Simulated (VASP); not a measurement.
# TeAs (I4/mmm) in VASP: further runs, part 2 of 2

VASP 6.6.1. Earlier steps stand in the parts before.

### 3 Single point, PBEsol (strain +0.1500 x Voigt [0, 1, 0, 0, 0, 0])

INCAR

```
SYSTEM = TeAs
PREC     = Accurate       ! precision mode
ENCUT    = 520            ! plane-wave cutoff, eV
EDIFF    = 1E-7           ! SCF threshold, eV
ISMEAR   = 0              ! smearing method
SIGMA    = 0.15           ! smearing width, eV
LREAL    = .FALSE.        ! projectors in reciprocal space
LASPH    = .TRUE.         ! aspherical terms in the spheres
NELM     = 60             ! most SCF steps
ALGO     = Normal         ! electronic algorithm
ISIF     = 2              ! what is computed and relaxed
LWAVE    = .FALSE.        ! write WAVECAR
LCHARG   = .FALSE.        ! write CHGCAR
GGA      = PS             ! functional
NBANDS   = 12             ! bands
```

KPOINTS

```
regular mesh
0
G
  14 14 14
  0 0 0
```

POSCAR

```
TeAs
1.0
    0.0000000000      3.4128170500      2.9676670000
    2.9676670000      0.0000000000      2.9676670000
    2.9676670000      3.4128170500      0.0000000000
Te As
1 1
Direct
    0.5000000000      0.5000000000      0.5000000000
    0.0000000000      0.0000000000      0.0000000000
```

Potentials or basis: VASP PAW PBE potentials, release 64 (Te, As).

Launch:

```sh
> cat potpaw_PBE.64/Te/POTCAR potpaw_PBE.64/As/POTCAR > POTCAR
> mpirun -np 1 vasp_std > vasp.out
```

OUTCAR:

```text
SYSTEM = TeAs
   PREC = Accurate
   ENCUT = 520
   EDIFF = 1E-7
   ISMEAR = 0
   LREAL = .FALSE.
   LASPH = .TRUE.
   NELM = 60
   ISIF = 2
   GGA = PS

 ion  position               nearest neighbor table
   1  0.500  0.500  0.500-   2 2.97   2 2.97   2 2.97   2 2.97
   2  0.000  0.000  0.000-   1 2.97   1 2.97   1 2.97   1 2.97

  LATTYP: Found a body centered tetragonal cell.
 ALAT       =     4.1969149200
 C/A-ratio  =     1.6263455967

  Lattice vectors:

 A1 = (   0.0000000000,  -3.4128170500,   2.9676670000)
 A2 = (   0.0000000000,  -3.4128170500,  -2.9676670000)
 A3 = (   2.9676670000,   3.4128170500,   0.0000000000)

Analysis of symmetry for initial positions (statically):
=====================================================================
 Subroutine PRICEL returns:
 Original cell was already a primitive cell.

 Routine SETGRP: Setting up the symmetry group for a
 body centered tetragonal supercell.

 Subroutine GETGRP returns: Found 16 space group operations
 (whereof 16 operations were pure point group operations)
 out of a pool of 16 trial point group operations.

The static configuration has the point symmetry D_4h.

Analysis of symmetry for dynamics (positions and initial velocities):
=====================================================================
 Subroutine PRICEL returns:
 Original cell was already a primitive cell.

 Routine SETGRP: Setting up the symmetry group for a
 body centered tetragonal supercell.

 Subroutine GETGRP returns: Found 16 space group operations
 (whereof 16 operations were pure point group operations)
 out of a pool of 16 trial point group operations.

The dynamic configuration has the point symmetry D_4h.

 Subroutine INISYM returns: Found 16 space group operations
 (whereof 16 operations are pure point group operations),
 and found     1 'primitive' translations

----------------------------------------------------------------------------------------

                                     Primitive cell

  volume of cell :      60.1137

[... 118 lines left out ...]
   LRPA    =     F    only Hartree local field effects (RPA)
 non-spin polarized calculation
 Gauss-broadening in eV      SIGMA  =   0.15
  energy-cutoff  :      520.00
  volume of cell :       60.11
 maximum number of plane-waves:      1636
 NGX is ok and might be reduce to    36
   NGX = 17   NGY = 15   NGZ = 17

 number of electron      10.9999999 magnetization

 Free energy of the ion-electron system (eV)
  ---------------------------------------------------
  ext. energy  EPLUGINS =         0.00000000
  ---------------------------------------------------
  free energy    TOTEN  =        -8.08097970 eV

  energy without entropy =       -8.06336259  energy(sigma->0) =       -8.07217115

 E-fermi :   4.5436     XC(G=0):  -9.3075

 val. band max:        4.5395138658   @ k =  -0.2143   0.0000   0.1429
 cond. band min:       4.5460049054   @ k =   0.4286   0.0000  -0.0000
 fundamental gap:      0.0064910396
 Fermi energy:         4.5435873667

 k-point     1 :       0.0000    0.0000    0.0000
  band No.  band energies     occupation
      1      -8.6873      2.00000
      2      -2.8635      2.00000
      3       1.8077      2.00000
      4       1.8077      2.00000
      5       3.6910      2.00000
      6       4.7495      0.05227
      7       7.6912      0.00000
      8       7.6912      0.00000
      9       9.1208      0.00000
     10       9.7255      0.00000
     11      10.3698      0.00000
     12      10.3698      0.00000
[... 331 lines left out ...]
 k-point    24 :       0.2857    0.1429    0.0000
  band No.  band energies     occupation
      1      -7.9222      2.00000
      2      -4.4266      2.00000
      3       1.2303      2.00000
      4       2.7427      2.00000
      5       3.3829      2.00000
      6       4.4994      1.32280
      7       4.9016      0.00074
      8       7.4354      0.00000
      9       9.1174      0.00000
     10      11.0692      0.00000
     11      11.6595      0.00000
     12      12.6952      0.00000

 [... further k-points ...]

------------------------ aborting loop because EDIFF is reached ----------------------------------------

  FORCE on cell =-STRESS in cart. coord.  units (eV):
  Direction    XX          YY          ZZ          XY          YZ          ZX
  --------------------------------------------------------------------------------------
  -------------------------------------------------------------------------------------
  Total       -2.1106072     -3.8464060     -2.1106072      0.0000000     -0.0000000      0.0000000
  in kB      -56.2528655   -102.5161692    -56.2528655      0.0000000     -0.0000000      0.0000000
  external PRESSURE =     -71.6739667 kB  Pullay stress =       0.0000000 kB

 VOLUME and BASIS-vectors are now :
 -----------------------------------------------------------------------------
  energy-cutoff  :      520.00
  volume of cell :       60.11
      direct lattice vectors                 reciprocal lattice vectors
     0.000000000  3.412817050  2.967667000    -0.168482515  0.146506535  0.168482515
     2.967667000  0.000000000  2.967667000     0.168482515 -0.146506535  0.168482515
     2.967667000  3.412817050  0.000000000     0.168482515  0.146506535 -0.168482515

 POSITION                                       TOTAL-FORCE (eV/Angst)
 -----------------------------------------------------------------------------------
      2.96767      3.41282      2.96767        -0.000000     -0.000000     -0.000000
      0.00000      0.00000      0.00000         0.000000      0.000000      0.000000
 -----------------------------------------------------------------------------------
    total drift:                                0.000000      0.000000      0.000000

  FREE ENERGIE OF THE ION-ELECTRON SYSTEM (eV)
  ---------------------------------------------------
  free  energy   TOTEN  =        -8.0809797042 eV

  energy  without entropy=       -8.0633625937  energy(sigma->0) =       -8.07217115
```

stdout:

```text
POSCAR found type information on POSCAR TeAs
 POSCAR found :  2 types and       2 ions
 scaLAPACK will be used
 -----------------------------------------------------------------------------
|                                                                             |
|                                                                             |
|     You enforced a specific xc type in the INCAR file but a different       |
|     I HOPE YOU KNOW WHAT YOU ARE DOING!                                     |
|                                                                             |
 -----------------------------------------------------------------------------

 LDA part: xc-table for (Slater+PW92), standard interpolation
 POSCAR, INCAR and KPOINTS ok, starting setup
 FFT: planning ... GRIDC
 FFT: planning ... GRID_SOFT
 FFT: planning ... GRID
 WAVECAR not read
 entering main loop
```

It took 64 s on 1 thread of Intel Xeon 6975P-C (Granite Rapids), shared host; peak memory 0.34 GiB.

Results:

```yaml
Free_energy: -8.0810 eV
Pressure: -7.2 GPa
Band_gap_on_the_k_mesh: zero (an odd number of electrons rules out a gap without spin polarisation)
```

Stress tensor (GPa, compression positive):
```
 -5.63   0.00   0.00
  0.00 -10.25   0.00
  0.00   0.00  -5.63
```

Caveat: the cell differs from its parent crystal (strain +0.1500 x Voigt [0, 1, 0, 0, 0, 0]); the cell stands under tension; the PAW data sets were made with another functional, which shifts forces and pressure a little; spin-orbit coupling is left out, which moves the levels of the heavy elements.

### 4 Single point, PBEsol (strain -0.1500 x Voigt [0, 1, 0, 0, 0, 0])

INCAR

```
PREC = Accurate
ENCUT = 520
EDIFF = 1E-6
ISMEAR = 0
SIGMA = 0.15
LREAL = F
LASPH = T
NELM = 100
ALGO = Normal
ISIF = 2
LWAVE = F
LCHARG = F
GGA = PS
NBANDS = 12
```

KPOINTS

```
Automatic mesh
0
Gamma
  14 14 14
```

POSCAR

```
TeAs
1.0
    0.0000000000      2.5225169500      2.9676670000
    2.9676670000      0.0000000000      2.9676670000
    2.9676670000      2.5225169500      0.0000000000
Te As
1 1
Direct
    0.5000000000      0.5000000000      0.5000000000
    0.0000000000      0.0000000000      0.0000000000
```

Launch:

```sh
> cat potpaw_PBE.64/Te/POTCAR potpaw_PBE.64/As/POTCAR > POTCAR
> mpirun -np 1 vasp_std > vasp.out
```

It took 46 s on 1 thread of Intel Xeon 6975P-C (Granite Rapids), shared host; peak memory 0.29 GiB.

It converged, with:

```
Free energy            : -7.7548 eV
Pressure               : 16.3 GPa
Band gap on the k mesh : zero (an odd number of electrons rules out a gap without spin polarisation)
```

Stress tensor (GPa, compression positive):
```
 2.50  0.00  0.00
 0.00 43.93  0.00
 0.00  0.00  2.50
```

Levels at points of the mesh, in eV from the Fermi level:
```
           k point  band 3  band 4  band 5  band 6  band 7  band 8
(0.00, 0.00, 0.00)   -4.94   -1.88   -1.88    0.91    0.91    4.20
(0.50, 0.00, 0.00)   -2.40   -2.36   -1.89   -1.87   -0.02    0.47
(0.50, 0.50, 0.00)   -7.69   -6.49   -3.70    1.65    2.58    6.36
(0.50, 0.00, 0.50)   -8.19   -5.71   -5.71    1.09    4.74    4.74
```

Caveat: the cell differs from its parent crystal (strain -0.1500 x Voigt [0, 1, 0, 0, 0, 0]); the cell stands under pressure; the PAW data sets were made with another functional, which shifts forces and pressure a little; spin-orbit coupling is left out, which moves the levels of the heavy elements.

### 5 Single point, PBEsol (strain -0.1125 x Voigt [0, 1, 0, 0, 0, 0])

INCAR

```
PREC     = Accurate       # precision mode
ENCUT    = 520            # plane-wave cutoff, eV
EDIFF    = 1E-6           # SCF threshold, eV
ISMEAR   = 0              # smearing method
SIGMA    = 0.15           # smearing width, eV
LREAL    = F              # projectors in reciprocal space
LASPH    = T              # aspherical terms in the spheres
NELM     = 80             # most SCF steps
ALGO     = Normal         # electronic algorithm
ISIF     = 2              # what is computed and relaxed
LWAVE    = F              # write WAVECAR
LCHARG   = F              # write CHGCAR
GGA      = PS             # functional
NBANDS   = 12             # bands
```

KPOINTS

```
regular mesh
0
Gamma
  14 14 14
```

POSCAR

```
TeAs
1.0
    0.0000000000      2.6338044625      2.9676670000
    2.9676670000      0.0000000000      2.9676670000
    2.9676670000      2.6338044625      0.0000000000
Te As
1 1
Direct
    0.5000000000      0.5000000000      0.5000000000
    0.0000000000      0.0000000000      0.0000000000
```

Launch:

```sh
> cat potpaw_PBE.64/Te/POTCAR potpaw_PBE.64/As/POTCAR > POTCAR
> mpirun -np 1 vasp_std > vasp.out
```

Wall time 44 s (1 thread of Intel Xeon 6975P-C (Granite Rapids), shared host); peak memory 0.29 GiB.

The run converged. Its results:

```
Free energy            : -8.1731 eV
Pressure               : 8.9 GPa
Band gap on the k mesh : zero (an odd number of electrons rules out a gap without spin polarisation)
```

Stress tensor (GPa, compression positive):
```
 0.83  0.00  0.00
 0.00 24.95  0.00
 0.00  0.00  0.83
```

Levels at points of the mesh, in eV from the Fermi level:
```tsv
k point	band 2	band 3	band 4	band 5	band 6	band 7	band 8	band 9
(0.00, 0.00, 0.00)	-6.22	-4.26	-2.09	-2.09	1.37	1.37	4.37	4.37
(0.50, 0.00, 0.00)	-12.05	-2.13	-2.13	-1.66	-1.61	-0.54	0.03	8.56
(0.50, 0.50, 0.00)	-8.80	-7.30	-5.90	-3.92	1.75	3.07	6.15	7.06
(0.50, 0.00, 0.50)	-10.69	-7.69	-5.30	-5.30	1.39	4.53	4.53	8.48
```

Caveat: the cell differs from its parent crystal (strain -0.1125 x Voigt [0, 1, 0, 0, 0, 0]); the cell stands under pressure; the PAW data sets were made with another functional, which shifts forces and pressure a little; spin-orbit coupling is left out, which moves the levels of the heavy elements.

### 6 Summary

| cell | gap on the mesh (eV) | pressure (GPa) |
| --- | --- | --- |
| a = 4.481, b = 4.197 Å, angles 62.1, 55.9, 62.1°, 2 atoms | none | -7.0 |
| a = 4.523, b = 4.197 Å, angles 62.4, 55.3, 62.4°, 2 atoms | none | -7.2 |
| a = 3.895, b = 4.197 Å, angles 57.4, 65.2, 57.4°, 2 atoms | none | 16.3 |
| a = 3.968, b = 4.197 Å, angles 58.1, 63.9, 58.1°, 2 atoms | none | 8.9 |

Alike in all rows: task single point; level PBEsol; potentials or basis VASP PAW PBE potentials, release 64 (Te, As); no spin polarisation; k mesh 14 × 14 × 14; cutoff (eV) 520; smearing gaussian 0.15 eV.

Caveats: the PAW data sets were made with another functional, which shifts forces and pressure a little; spin-orbit coupling is left out, which moves the levels of the heavy elements; the cell stands under tension (at least some runs); the cell stands under pressure (at least some runs).

Total energies depend on the potentials used, so only differences within one code and one set of settings carry meaning.
